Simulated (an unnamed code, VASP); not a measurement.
# ZrO2 (Cubic zirconia): VASP beside the unnamed code, part 2 of 3

One calculation is typed for both programs; each brings its own data sets. How far apart do they land? The cell is taken from a series of runs on this material, whose earlier steps may have relaxed, scaled, displaced or heated it; both programs get it as it stands.

VASP 6.6.1 and the unnamed code.

So far: The structure; VASP: zone-centre phonons, LDA, pair 1.

### Step 2. VASP: zone-centre phonons, LDA, pair 1 (continued)

Level of this step: LDA; plane waves and PAW (O, Zr_sv) (VASP).

Numbers of over 12 decimals in the logs are rounded to 6 here.

From OUTCAR (step 2):

```text
ion  position               nearest neighbor table
   1  0.250  0.250  0.250-   3 2.21   3 2.21   3 2.21   3 2.21
   2  0.750  0.750  0.750-   3 2.21   3 2.21   3 2.21   3 2.21
   3  0.000  0.000  0.000-   2 2.21   2 2.21   2 2.21   1 2.21   2 2.21   1 2.21   1 2.21   1 2.21

  LATTYP: Found a body centered tetragonal cell.
 ALAT       =     3.6608812817
 C/A-ratio  =     1.3578164984

 Subroutine GETGRP returns: Found 16 space group operations
 (whereof 16 operations were pure point group operations)

The static configuration has the point symmetry D_4h.

 Found     59 irreducible k-points:

   k-points           NKPTS =     59   k-points in BZ     NKDIM =     59   number of bands    NBANDS=     18

   dimension x,y,z NGX =    30 NGY =   30 NGZ =   30
   dimension x,y,z NGXF=    60 NGYF=   60 NGZF=   60

   ENCUT  =  600.0 eV  44.10 Ry    6.64 a.u.   7.17  7.17  7.31*2*pi/ulx,y,z

   NELECT =      24.0000    total number of electrons

 k-points in reciprocal lattice and weights: Automatic mesh
   0.00000000  0.00000000  0.00000000       0.002
   0.12500000 -0.00000000  0.00000000       0.016
   0.25000000 -0.00000000  0.00000000       0.016
   0.37500000 -0.00000000  0.00000000       0.016
   0.50000000 -0.00000000  0.00000000       0.008
   0.12500000  0.12500000  0.00000000       0.004
   0.25000000  0.12500000  0.00000000       0.016
   0.37500000  0.12500000  0.00000000       0.016
   0.50000000  0.12500000  0.00000000       0.016
[...]
-0.37500000  0.12500000  0.50000000       0.008
  -0.25000000  0.25000000  0.50000000       0.004

 average (electrostatic) potential at core
       1 -67.7866       2 -67.7866       3 -75.9003

  Total       -3.5906585     -3.5906585      0.0414311      0.0000000     -0.0000000     -0.0000000
  in kB     -172.7096752   -172.7096752      1.9928235      0.0000000     -0.0000000     -0.0000000
  external PRESSURE =    -114.4755090 kB  Pullay stress =       0.0000000 kB

  energy-cutoff  :      600.00
  volume of cell :       33.31
      direct lattice vectors                 reciprocal lattice vectors
     0.000000000  2.588633979  2.485402501    -0.193152066  0.193152066  0.201174659
     2.588633979  0.000000000  2.485402501     0.193152066 -0.193152066  0.201174659
     2.588633979  2.588633979  0.000000000     0.193152066  0.193152066 -0.201174659

 POSITION                                       TOTAL-FORCE (eV/Angst)
 -----------------------------------------------------------------------------------
      1.29432      1.29432      1.24270         0.000000      0.000000      0.000000
      3.88295      3.88295      3.72810        -0.000000     -0.000000     -0.000000
      0.00000      0.00000      0.00000         0.000000      0.000000     -0.000000
 -----------------------------------------------------------------------------------
    total drift:                                0.000000     -0.000000      0.000000

 MACROSCOPIC STATIC DIELECTRIC TENSOR (including local field effects in DFT)
 ------------------------------------------------------
           5.984269     0.000000    -0.000000
           0.000000     5.984269    -0.000000
          -0.000000    -0.000000     5.714058
 ------------------------------------------------------

 PIEZOELECTRIC TENSOR (including local field effects)  for field in x, y, z        (C/m^2)
          XX          YY          ZZ          XY          YZ          ZX
  --------------------------------------------------------------------------------
  x     0.00000     0.00000     0.00000     0.00000     0.00000     0.00000
  y     0.00000     0.00000     0.00000     0.00000     0.00000     0.00000
  z     0.00000     0.00000     0.00000     0.00000     0.00000     0.00000

 BORN EFFECTIVE CHARGES (including local field effects) (in |e|, cummulative output)
 ---------------------------------------------------------------------------------
 ion    1
    1    -2.91298     0.00000     0.00000
    2     0.00000    -2.91298     0.00000
    3     0.00000     0.00000    -2.78448
 ion    2
    1    -2.91298     0.00000     0.00000
    2     0.00000    -2.91298     0.00000
    3     0.00000     0.00000    -2.78448
 ion    3
    1     5.82596     0.00000     0.00000
    2     0.00000     5.82596     0.00000
    3     0.00000     0.00000     5.56896

 Eigenvectors and eigenvalues of the dynamical matrix
 ----------------------------------------------------

   1 f  =   17.559138 THz   110.327316 2PiTHz  585.709786 cm-1    72.618726 meV
             X         Y         Z           dx          dy          dz
      1.294317  1.294317  1.242701    -0.000000   -0.000000    0.707107
      3.882951  3.882951  3.728104     0.000000    0.000000   -0.707107
      0.000000  0.000000  0.000000    -0.000000   -0.000000    0.000000

   2 f  =   15.466053 THz    97.176077 2PiTHz  515.891997 cm-1    63.962427 meV
             X         Y         Z           dx          dy          dz
      1.294317  1.294317  1.242701     0.000000   -0.707107   -0.000000
      3.882951  3.882951  3.728104    -0.000000    0.707107    0.000000
      0.000000  0.000000  0.000000     0.000000    0.000000    0.000000

   3 f  =   15.466053 THz    97.176077 2PiTHz  515.891997 cm-1    63.962427 meV
             X         Y         Z           dx          dy          dz
      1.294317  1.294317  1.242701     0.707107    0.000000   -0.000000
      3.882951  3.882951  3.728104    -0.707107   -0.000000    0.000000
      0.000000  0.000000  0.000000     0.000000    0.000000    0.000000

   4 f  =    6.377427 THz    40.070557 2PiTHz  212.728073 cm-1    26.374908 meV
             X         Y         Z           dx          dy          dz
      1.294317  1.294317  1.242701     0.000000   -0.000000   -0.608411
      3.882951  3.882951  3.728104     0.000000   -0.000000   -0.608411
      0.000000  0.000000  0.000000    -0.000000    0.000000    0.509580

   5 f  =    6.177041 THz    38.811496 2PiTHz  206.043925 cm-1    25.546179 meV
             X         Y         Z           dx          dy          dz
      1.294317  1.294317  1.242701     0.608236   -0.000000   -0.000000
      3.882951  3.882951  3.728104     0.608236    0.000000    0.000000
      0.000000  0.000000  0.000000    -0.509997   -0.000000    0.000000

   6 f  =    6.177041 THz    38.811496 2PiTHz  206.043925 cm-1    25.546179 meV
             X         Y         Z           dx          dy          dz
      1.294317  1.294317  1.242701     0.000000   -0.608236    0.000000
      3.882951  3.882951  3.728104     0.000000   -0.608236    0.000000
      0.000000  0.000000  0.000000    -0.000000    0.509997   -0.000000

   7 f/i=    0.000127 THz     0.000799 2PiTHz    0.004241 cm-1     0.000526 meV
             X         Y         Z           dx          dy          dz
      1.294317  1.294317  1.242701     0.000000   -0.000000    0.360328
      3.882951  3.882951  3.728104     0.000000   -0.000000    0.360328
      0.000000  0.000000  0.000000    -0.000000   -0.000000    0.860423

   8 f/i=    0.002870 THz     0.018034 2PiTHz    0.095740 cm-1     0.011870 meV
             X         Y         Z           dx          dy          dz
      1.294317  1.294317  1.242701    -0.360623    0.000000   -0.000000
      3.882951  3.882951  3.728104    -0.360623    0.000000    0.000000
      0.000000  0.000000  0.000000    -0.860176   -0.000000    0.000000

   9 f/i=    0.002870 THz     0.018034 2PiTHz    0.095740 cm-1     0.011870 meV
             X         Y         Z           dx          dy          dz
      1.294317  1.294317  1.242701     0.000000   -0.360623   -0.000000
      3.882951  3.882951  3.728104     0.000000   -0.360623   -0.000000
      0.000000  0.000000  0.000000    -0.000000   -0.860176   -0.000000

 MACROSCOPIC STATIC DIELECTRIC TENSOR IONIC CONTRIBUTION
 ------------------------------------------------------
          49.812190     0.000000     0.000000
           0.000000    49.812190    -0.000000
           0.000000    -0.000000    42.737534
 ------------------------------------------------------

 ELASTIC MODULI CONTR FROM IONIC RELAXATION (kBar)
 Direction    XX          YY          ZZ          XY          YZ          ZX
 --------------------------------------------------------------------------------
 XX          -0.0000     -0.0000      0.0000     -0.0000     -0.0000     -0.0000
 YY          -0.0000     -0.0000      0.0000     -0.0000     -0.0000     -0.0000
 ZZ           0.0000      0.0000      0.0000      0.0000      0.0000      0.0000
 XY          -0.0000     -0.0000      0.0000   -179.5673     -0.0000     -0.0000
 YZ          -0.0000     -0.0000      0.0000     -0.0000   -170.0062     -0.0000
 ZX          -0.0000     -0.0000      0.0000     -0.0000     -0.0000   -158.3771
 --------------------------------------------------------------------------------

 PIEZOELECTRIC TENSOR IONIC CONTR  for field in x, y, z        (C/m^2)
          XX          YY          ZZ          XY          YZ          ZX
  --------------------------------------------------------------------------------
  x    -0.00000     0.00000     0.00000    -0.00000     0.00000    -0.00000
  y     0.00000    -0.00000     0.00000    -0.00000    -0.00000     0.00000
  z     0.00000    -0.00000     0.00000     0.00000    -0.00000     0.00000
```

### Step 3. The unnamed code: zone-centre phonons, LDA, pair 1

The unnamed code runs on its PAW soft_1 files.

The same cell, functional (in two slightly different forms) and mesh now go to the unnamed code, which takes its cutoff from its data sets.

Input file input.yaml:

```yaml
crystal:
  lattice:
    - [0.0, 2.5886339794, 2.4854025015]
    - [2.5886339794, 0.0, 2.4854025015]
    - [2.5886339794, 2.5886339794, 0.0]
  atoms:
    - { symbol: O, position: [0.25, 0.25, 0.25] }
    - { symbol: O, position: [0.75, 0.75, 0.75] }
    - { symbol: Zr, position: [0.0, 0.0, 0.0] }
kpoints:
  mp_grid: { grid: [8, 8, 8] }
hamiltonian:
  xc: lda
  pseudopotentials: { kind: paw, paw: { folder: soft_1 }, xc_functional: pbe }
scf:
  occupations: { method: fixed }
output:
  eigenvalues: true
phonons:
  method: dfpt
  dielectric: true
  rigid_motions: translations
```

On the command line:

```
> dft run input.yaml --threads 4 --pin off --max-ram 10240MiB --backend cpu --events-out ev --progress --plain --runs-dir out
```

The program printed:

```text
Engine: dft, x86_64-unknown-linux-gnu
Pseudopotentials: kind: paw
Pseudopotential: O, paw, valence charge 6, recommended cutoff 420 eV (normal), soft_1/O.paw
Pseudopotential: Zr, paw, valence charge 12, recommended cutoff 420 eV (normal), soft_1/Zr.paw
Functional definition: SPW92
  exchange = slater_x
  correlation = pw_c
Crystal: 3 atoms, lattice volume = 33.309 Å³
Basis set: ecut = 420 eV, 629 PW (Γ), exchange–correlation on 60×60×60 points (8 copies of the dense FFT grid, shifted against one another)
Bands: 16, of which v1, the nominal top of the filled ones, is band 12 counted from 1 (11 counted from 0)
Symmetry: 16 space group operations
k-points: 260 of 512 (irreducible under 1 space group operation, time reversal used)
Non-local potential: O, projectors of the file, l = 0: 2, l = 1: 2, l = 2: 1
Non-local potential: Zr, projectors of the file, l = 0: 3, l = 1: 2, l = 2: 2, l = 3: 1
PAW form: soft (Blöchl's): semilocal exchange-correlation on the pseudo side does not see the compensation charge
PAW frozen core: O, regenerated for the run's functional, and the local potential with it (the file was generated under x = pbe(κ = 0.804, μ = 0.219515), c = pbe(β = 0.066725))
PAW frozen core: Zr, regenerated for the run's functional, and the local potential with it (the file was generated under x = pbe(κ = 0.804, μ = 0.219515), c = pbe(β = 0.066725))
PAW one-centre angular grid: O, 110 points (default); XC on 64 Gauss nodes
PAW one-centre angular grid: Zr, 590 points (default); XC on 64 Gauss nodes
Initial density: superposition of atomic densities (chi_scale 0.1, normalization cell, long waves kept (reshape's long-wave potential 0.00 eV rms))
Initial wavefunctions: pseudopotential atomic-orbital guess
Functional: x = slater, c = lda
SCF iter   1: F=—  HF=-5193.599718 eV  |F-HF|=—  |Δ(HF+E_count)|=         —  Δρ=5.18e-2  dr2=7.97e-1  ethr=3.10e-3  ⟨swp⟩=4.0  Hψ=18405  notcnv=0  defer=516
preconditioner: auto → none  [insulator: Δε(μ)=3.048 eV  Ē_g=17.207 eV  n_scr=14 (ndim 8)  ℏωp=30.2 eV  f_vac=0.000  ε∞_Penn≈4.1]
SCF iter   2: F=—  HF=-5193.487595 eV  |F-HF|=—  |Δ(HF+E_count)|=   1.12e-1  Δρ=3.30e-2  dr2=1.88e-1  ethr=3.10e-3  ⟨swp⟩=3.0  Hψ=8730  notcnv=0  defer=520
SCF iter   3: F=—  HF=-5193.488946 eV  |F-HF|=—  |Δ(HF+E_count)|=   1.35e-3  Δρ=1.68e-2  dr2=1.08e-1  ethr=7.84e-4  ⟨swp⟩=2.1  Hψ=6688  notcnv=0  defer=520
SCF iter   4: F=—  HF=-5193.469921 eV  |F-HF|=—  |Δ(HF+E_count)|=   1.90e-2  Δρ=2.22e-3  dr2=7.22e-4  ethr=4.51e-4  ⟨swp⟩=2.0  Hψ=6275  notcnv=0  defer=520
SCF iter   5: F=—  HF=-5193.470295 eV  |F-HF|=—  |Δ(HF+E_count)|=   3.74e-4  Δρ=3.08e-4  dr2=9.09e-6  ethr=3.01e-6  ⟨swp⟩=2.1  Hψ=8008  notcnv=0  defer=520
SCF iter   6: F=—  HF=-5193.470299 eV  |F-HF|=—  |Δ(HF+E_count)|=   4.62e-6  Δρ=6.22e-5  dr2=1.83e-6  ethr=3.79e-8  ⟨swp⟩=2.1  Hψ=7074  notcnv=0  defer=12
SCF iter   7: F=—  HF=-5193.470299 eV  |F-HF|=—  |Δ(HF+E_count)|=   5.48e-7  Δρ=9.40e-6  dr2=2.82e-8  ethr=7.64e-9  ⟨swp⟩=2.9  Hψ=7162  notcnv=0
SCF iter   8: F=—  HF=-5193.470299 eV  |F-HF|=—  |Δ(HF+E_count)|=   6.16e-9  Δρ=6.89e-7  dr2=1.60e-10  ethr=1.18e-10  ⟨swp⟩=2.6  Hψ=6825  notcnv=0
SCF iter   9: F=-5193.470299 eV  HF=-5193.470299 eV  |F-HF|=0.00e0  |Δ(HF+E_count)|=  3.64e-11  Δρ=1.22e-7  dr2=1.57e-12  ethr=1.00e-12  ⟨swp⟩=7.3  Hψ=23094  notcnv=0
SCF 1 converged in 9 iterations: F = -5193.470299 eV  dr2 = 1.57e-12
  greatest PAW one-centre occupation: 0.994 electrons in one spin orbital (limit 2), on the Zr atom at site 2 (counted from 0), in its partial waves of l = 0
NSCF: frozen V_eff on 3 k-points
DFPT response loops at Γ: preconditioner auto → none (the input reference at scf.mixing.eps_inf says where Resta's filter doesn't serve); β = 0.50; Broyden in place of MSR1
SCF converged after 9 iterations
Free energy (F): -5193.470299 eV
Harris-Foulkes:  -5193.470299 eV  (|F-HF|=0.00e0)
Internal energy: -5193.470299 eV  (E = F + TS)
E sigma→0 (E₀):  -5193.470299 eV
Fermi energy:    11.882979 eV
--- Per-component energies (eV) ---
  E_band       = -72.456462
  E_kinetic    = 652.039135
  E_local      = -1122.644301  (includes V_loc(G=0)·N_el)
  E_nonlocal   = 183.950932
  E_hartree    = 382.300321
  E_xc         = -295.988359
  E_vxc        = -365.611578  (∫ρ·V_xc dr)
  E_paw        = -3161.249084  (= ΣΔE_a)
  E_vpaw       = -184.792883  (= ΣTr[D̂ρ^β])
  E_aug_tail   = 0.001571  (compensation charges beyond the density's cutoff)
  E_ewald      = -1832.444755
  E_core_change = 0.564243  (= ΣΔE_core)
  E_smearing   = -0.000000  (= −TS)
  E_closure    = -0.000000  (closes the sum)
  Σ components = -5193.470299   (vs F -5193.470299, Δ=0.00e0)
--- Band table (eV; the first three rows and the last of 260) ---
  k-point 0: bands = [... 8 lower, 6.3851, 10.8683, 10.8683, 11.3990, 14.6028, 14.9303, 17.9106, 20.8122]
  k-point 1: bands = [... 8 lower, 6.7847, 10.5359, 10.5978, 11.0585, 14.9209, 15.1967, 18.3759, 20.2945]
  k-point 2: bands = [... 8 lower, 7.7610, 9.8721, 10.1496, 10.4430, 15.4187, 15.5347, 18.2386, 20.1619]
  k-point 259: bands = [... 8 lower, 9.0261, 9.0785, 9.9173, 9.9516, 15.3670, 15.5132, 17.5681, 19.9078]
--- Phonons (Γ-DFPT): 4 representative perturbations + reference, on 260 of 512 k-points (Σ response iterations 12) ---
  k mesh reduced under 1 symmetry operation, with k and −k counted as one. Each operation leaves every solved perturbation unchanged. A smaller set is not considered because the run solves the response to a homogeneous field
  ASR residual: 3.404e-5 → 0.000e0 eV/Å²; symmetrization residual: 1.797e-6 eV/Å²
  ASR residual per site (eV/Å²): 3.40e-5 3.40e-5 9.01e-6
  Γ frequencies (cm⁻¹): 0.00 0.00 0.00 199.91 199.91 207.59 513.90 513.90 583.41
  ε∞ (high-frequency dielectric tensor):
        5.972276     0.000000     0.000000
        0.000000     5.972276     0.000000
        0.000000     0.000000     5.703477
  ε⁰ (static dielectric tensor: ions relaxed, cell fixed):
       58.946116     0.000000    -0.000000
        0.000000    58.946116     0.000000
       -0.000000     0.000000    50.565022
  ε⁰ − ε∞ (ionic part):
       52.973840     0.000000    -0.000000
        0.000000    52.973840     0.000000
       -0.000000     0.000000    44.861545
  softest optical mode at Γ: 199.91 cm⁻¹; the repairs (sum rule, projections) moved no ω² at Γ by more than (0.92 cm⁻¹)²
  Born effective charges Z* (e; rows j = field, columns β = displacement):
    site 0:
        -2.91323    0.00000    0.00000
         0.00000   -2.91323    0.00000
        -0.00000    0.00000   -2.78388
    site 1:
        -2.91323    0.00000    0.00000
         0.00000   -2.91323    0.00000
         0.00000    0.00000   -2.78388
    site 2:
         5.82647    0.00000    0.00000
         0.00000    5.82647    0.00000
        -0.00000   -0.00000    5.56777
  Z* charge neutrality: 3.861e-7 e pre-enforcement
  k-mesh period / interband length: 28.7 Å / 1.38 Å = 20.79 at k = (0.0000, 0.0000, 0.0000), direct gap 3.204 eV — 14 or more, which is no proof of convergence
  optical modes at Γ without the LO–TO term, one row a degenerate level:
      ω (cm⁻¹)  modes    IR ((D/Å)²/amu)
        199.91      2            66.1244
        207.59      1            30.1914
        513.90      2             0.0000
        583.41      1             0.0000
  optical modes at Γ + LO–TO along q̂ = [1.0000, 0.0000, 0.0000]:
      ω (cm⁻¹)  modes    IR ((D/Å)²/amu)
        199.91      1            33.0622
        207.59      1            30.1914
[...]
optical modes at Γ + LO–TO along q̂ = [0.0000, 1.0000, 0.0000]:
      ω (cm⁻¹)  modes    IR ((D/Å)²/amu)
[...]
207.59      1            30.1914
        513.90      2             0.0000
        583.41      1             0.0000
        628.04      1            33.0622
  optical modes at Γ + LO–TO along q̂ = [0.0000, 0.0000, 1.0000]:
      ω (cm⁻¹)  modes    IR ((D/Å)²/amu)
        199.91      2            66.1244
        513.90      2             0.0000
        583.41      1             0.0000
        618.10      1            30.1914
```

Elapsed: 88 s, on 4 threads of Intel Xeon at 2.50GHz (Skylake/Cascade Lake), shared host; peak memory 0.78 GiB.

The column dr2 measures how far the density is from self-consistency, as an energy; F and HF (Harris–Foulkes) agree once it is small.

### Step 4. Differences

Known differences besides the potentials themselves: fixed occupations in the unnamed code, narrow Gaussian smearing in VASP; the cutoff is 420 eV in the unnamed code and 600 eV in VASP; VASP's log shows a relativistic correction to its local exchange, the unnamed code's none. Total energies have different zeros and are not compared.

The two programs side by side:

```
                                     quantity  unnamed  VASP  difference
                                        ε∞ xx    5.97   5.98     -0.20 %
                                        ε∞ yy    5.97   5.98     -0.20 %
                                        ε∞ zz    5.70   5.71     -0.18 %
 Born charge of O1 (mean of the diagonal) (e)   -2.87  -2.87        0.00
Born charge of Zr3 (mean of the diagonal) (e)    5.74   5.74        0.00
                   optical mode 1 to 2 (cm⁻¹)   199.9  206.0     -2.98 %
                        optical mode 3 (cm⁻¹)   207.6  212.7     -2.42 %
                   optical mode 4 to 5 (cm⁻¹)   513.9  515.9     -0.39 %
                        optical mode 6 (cm⁻¹)   583.4  585.7     -0.39 %
```

Modes are paired by rising frequency, not by their patterns, so a pair may set unlike modes beside each other; they are those without the splitting of longitudinal modes.

[end of part 2 of 3]

[Lines on the potential files, build, host, timing and source positions are cut from VASP's logs without a mark.]

[Logs are printed without paths, hosts, clocks, repeated set-up lines and the standing remarks that a program may print on its own settings, such as how far it seeks lower states.]

[Hosts, paths, dates, database ids (printed as entryN), source tags and the programs' standing remarks are cut or masked in the printed files.]

[VASP runs that did not converge can be left out without a line of their own.]
